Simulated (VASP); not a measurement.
## MoS2: single point with LDA

MoS2:

```xyz
12
Lattice="-3.1710 -1.8308 6.1150 3.1710 -1.8308 6.1150 0.0000 3.6616 6.1150" Properties=species:S:1:pos:R:3 pbc="T T T"
Mo    0.3596   -0.6746    0.1063
Mo    0.0307   -2.2271    6.0134
Mo   -1.5779    0.3779    6.3505
Mo    1.5356    0.1892    6.0348
S    -0.1930   -0.4471   13.8834
S    -0.1193   -0.5259    4.4140
S    -0.0009    1.3834    7.7472
S     0.2258   -2.3483   10.9496
S     1.5973   -1.7542    7.6487
S    -1.5233    0.2334   10.6124
S    -1.4920   -1.2204    7.8549
S     1.6366    0.4948   10.6028
```

```yaml
Program: VASP 6.6.1
Task: single point
Functional: LDA
Potentials_or_basis: VASP PAW LDA potentials, release 64 (Mo_sv, S)
Cutoff: 520 eV
k_mesh: 3 × 3 × 3
Occupations: fermi-dirac, width 0.36 eV
Spin: no spin polarisation
```

```yaml
Pressure: -1.5 GPa
Largest_force: 2.824 eV/Å
Band_gap_on_the_k_mesh: 0.16 eV, indirect (least direct gap 0.19 eV)
```

Forces on the atoms (eV/Å):
```
Mo  -0.521  1.218 -1.267
Mo  -0.847 -0.374  0.365
Mo   0.666  1.173 -1.284
Mo  -0.660  0.886  1.582
S    0.752 -0.613 -1.543
S    0.535  0.458  1.105
S    0.896 -1.089  0.868
S   -1.866 -0.862 -1.936
S    0.437  1.563 -0.498
S    0.182  0.182  0.511
S    0.031 -2.285  0.415
S    0.394 -0.257  1.683
```

Stress tensor (GPa, compression positive):
```
-0.93  1.38  3.16
 1.38  0.29 -2.66
 3.16 -2.66 -3.88
```

Levels at points of the mesh, in eV from the valence-band top:
| k point | band 49 | band 50 | band 51 | band 52 | band 53 | band 54 | band 55 | band 56 |
| --- | --- | --- | --- | --- | --- | --- | --- | --- |
| (0.00, 0.00, 0.00) | -0.92 | -0.69 | -0.51 | -0.17 | 0.41 | 0.44 | 1.25 | 1.76 |

Wall time 2.9 min on 1 thread of Intel(R) Xeon(R) 6975P-C (Granite Rapids), on a shared host, peak memory 0.37 GiB.

Caveat: forces of over 1 eV/Å act on the atoms, so gaps and moduli don't describe the material at rest. A k mesh can miss the band edges.
